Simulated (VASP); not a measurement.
# MgAu, energy along a vibration (SMASS = -2): which settings are enough?

MgAu, Pm-3m (no. 221), atoms displaced along the mode, 2 atoms in the cell. R2SCAN, energy along a line of displacements; PAW potentials Au, Mg (PBE set). VASP 6.6.1.

Wanted: harmonic frequency within 1 %.

Space group without the displacement: Pm-3m (no. 221); Mode: optical mode at Gamma along x; Step along the mode (Å): 0.02.

POSCAR:
```
MgAu
1.0
    3.2590000000      0.0000000000      0.0000000000
    0.0000000000      3.2590000000      0.0000000000
    0.0000000000      0.0000000000      3.2590000000
Au Mg
1 1
Direct
   -0.0026963461      0.0000000000      0.0000000000
    0.5218510611      0.5000000000      0.5000000000

    0.0021968480   0.0000000000   0.0000000000
   -0.0178031520   0.0000000000   0.0000000000
```

The series start from k mesh: 6 × 6 × 6; Cutoff (eV): 300; Electronic threshold (eV): 1e-7; Smearing width (eV): 0.15. Each series keeps the choices made before it, and each single choice may use up half of a tolerance.

## k mesh

| k mesh | Harmonic frequency (THz) | Time (s) |
|---|---|---|
| 3 × 3 × 3 | 6.425 | 53 |
| 4 × 4 × 4 | 5.535 | 74 |
| 5 × 5 × 5 | 6.262 | 108 |
| 6 × 6 × 6 | 6.302 | 149 |
| 7 × 7 × 7 | 6.255 | 216 |
| 9 × 9 × 9 | 6.249 | 394 |
| 12 × 12 × 12 (reference) | 6.249 | 918 |

Chosen: 7 × 7 × 7, the loosest value from which every tighter one stays within half of the tolerance.

## Cutoff (eV)

| Cutoff (eV) | Harmonic frequency (THz) | Time (s) |
|---|---|---|
| 170 | 5.832 | 87 |
| 200 | 6.122 | 100 |
| 230 | 6.096 | 105 |
| 270 | 6.262 | 221 |
| 300 | 6.255 | 216 |
| 350 (reference) | 6.15 | 253 |

Chosen: 350; the next looser run is off by more than half of the tolerance, so convergence isn't shown beyond this value.

## Electronic threshold (eV)

| Electronic threshold (eV) | Harmonic frequency (THz) | Time (s) |
|---|---|---|
| 0.001 | 6.016 | 112 |
| 0.0001 | 6.15 | 121 |
| 1e-5 | 6.15 | 174 |
| 1e-6 | 6.15 | 196 |
| 1e-7 | 6.15 | 253 |
| 1e-8 (reference) | 6.15 | 254 |

Chosen: 0.0001.

## Smearing width (eV)

| Smearing width (eV) | Harmonic frequency (THz) | Time (s) |
|---|---|---|
| 0.4 | 6.153 | 123 |
| 0.3 | 6.15 | 124 |
| 0.2 | 6.149 | 120 |
| 0.15 | 6.15 | 121 |
| 0.1 (reference) | 6.15 | 120 |

Chosen: 0.4.

These runs use the 7 × 7 × 7 mesh.

## All choices together

| Input | Harmonic frequency (THz) | Time (s) |
|---|---|---|
| defaults on a coarse mesh (naive) | 6.539 | 4.0 |
| chosen settings | 6.153 | 123 |
| reference settings throughout | 6.148 | 1102 |

The chosen settings stay within the tolerance of the reference run, but the reference itself isn't shown to be converged in: Cutoff (eV).

## The input

INCAR:
```
METAGGA = R2SCAN
LMIXTAU = True
PREC = Accurate
ENCUT = 350
EDIFF = 1E-4
ALGO = Normal
LREAL = False
LASPH = True
ISMEAR = 1
SIGMA = 0.4
ISYM = 0
LWAVE = False
LCHARG = False
IBRION = 0
SMASS = -2
POTIM = 1
NSW = 9
NELMIN = 4
IWAVPR = 11
KPAR = 2
```

KPOINTS:
```
Automatic mesh
0
Gamma
  7 7 7
  0 0 0
```

Commands:
```
cat potpaw_PBE.64/Au/POTCAR potpaw_PBE.64/Mg/POTCAR > POTCAR
mpirun -np 2 vasp_std > vasp.out
```

Limits: NELMIN = 4 forces that many electronic steps, so a loose EDIFF looks better here than it is.

The chosen input took VASP 6.6.1 123 s on 2 cores (Intel Xeon Platinum 8259CL @ 2.50GHz (Skylake/Cascade Lake)), a shared host.

## An input that fails: POTIM multiplies the typed steps tenfold

It runs to its end, but against the unchanged starting input it is off by 682 % in the harmonic frequency.

Changes against the starting input:
```
- POTIM = 1
+ POTIM = 10
```
